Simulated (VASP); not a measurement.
TePdSe under changes of volume

One of the cells (22.840 Å³/atom); the others are scaled copies at fixed shape and fractional positions:

```
CELL_PARAMETERS angstrom
3.95345 0.00000 0.00000
-1.97673 3.42379 0.00000
0.00000 0.00000 5.06220
ATOMIC_POSITIONS crystal
Te 0.00000 0.00000 0.73055
Pd 0.33333 0.66667 0.00891
Se 0.66667 0.33333 0.26054
```

The cell comes from a database or a generator and needn't be the stable form of this composition.

```yaml
Program: VASP 6.6.1
Functional: PBEsol
Potentials_or_basis: VASP PAW PBE potentials, release 64 (Te, Pd, Se)
Cutoff: 520 eV
k_mesh: 8 × 8 × 5
Occupations: fermi-dirac, width 0.05 eV
Spin: no spin polarisation
```

| volume (Å³/atom) | energy over the lowest point (meV/atom) | pressure (GPa) | largest force (eV/Å) |
| --- | --- | --- | --- |
| 21.049 | ? | ? | ? |
| 21.497 | 0.00 | 1.1 | 0.338 |
| 21.945 | 0.02 | -1.1 | 0.150 |
| 22.840 | 16.47 | -4.7 | 0.228 |
| 23.288 | 31.63 | -6.2 | 0.335 |
| 23.736 | 50.71 | -7.5 | 0.444 |

**Question.** What does the run at 21.049 Å³/atom give?

**Answer.** Energy over the lowest point 6.39 meV/atom; pressure 3.5 GPa; largest force 0.545 eV/Å.

Worked out: A Birch-Murnaghan fit of order 3 (a polynomial in V^(-2/3)) to the other rows has its minimum at 21.72 Å³/atom with B0 = V·E''(V) = 105 GPa and B' = 5.1 at fixed shape and positions, which overstates the stiffness. It gives 6.44 meV/atom at 21.049 Å³/atom, against the run's 6.39, and -dE/dV = 3.6 GPa, against 3.5.

Energies are extrapolated to zero smearing.

Caveats: the PAW data sets were made with another functional, which shifts forces and pressure a little.

Cost: 6 timed runs behind this (PBEsol equation of state; inputs of 3 atoms) needed 45 to 60 s of wall time each (median 53 s), on one MPI rank of Intel Xeon Platinum 8259CL (Skylake/Cascade Lake). Launch command: `mpirun -np 1 vasp_std > vasp.out`. The hosts were shared with other jobs.
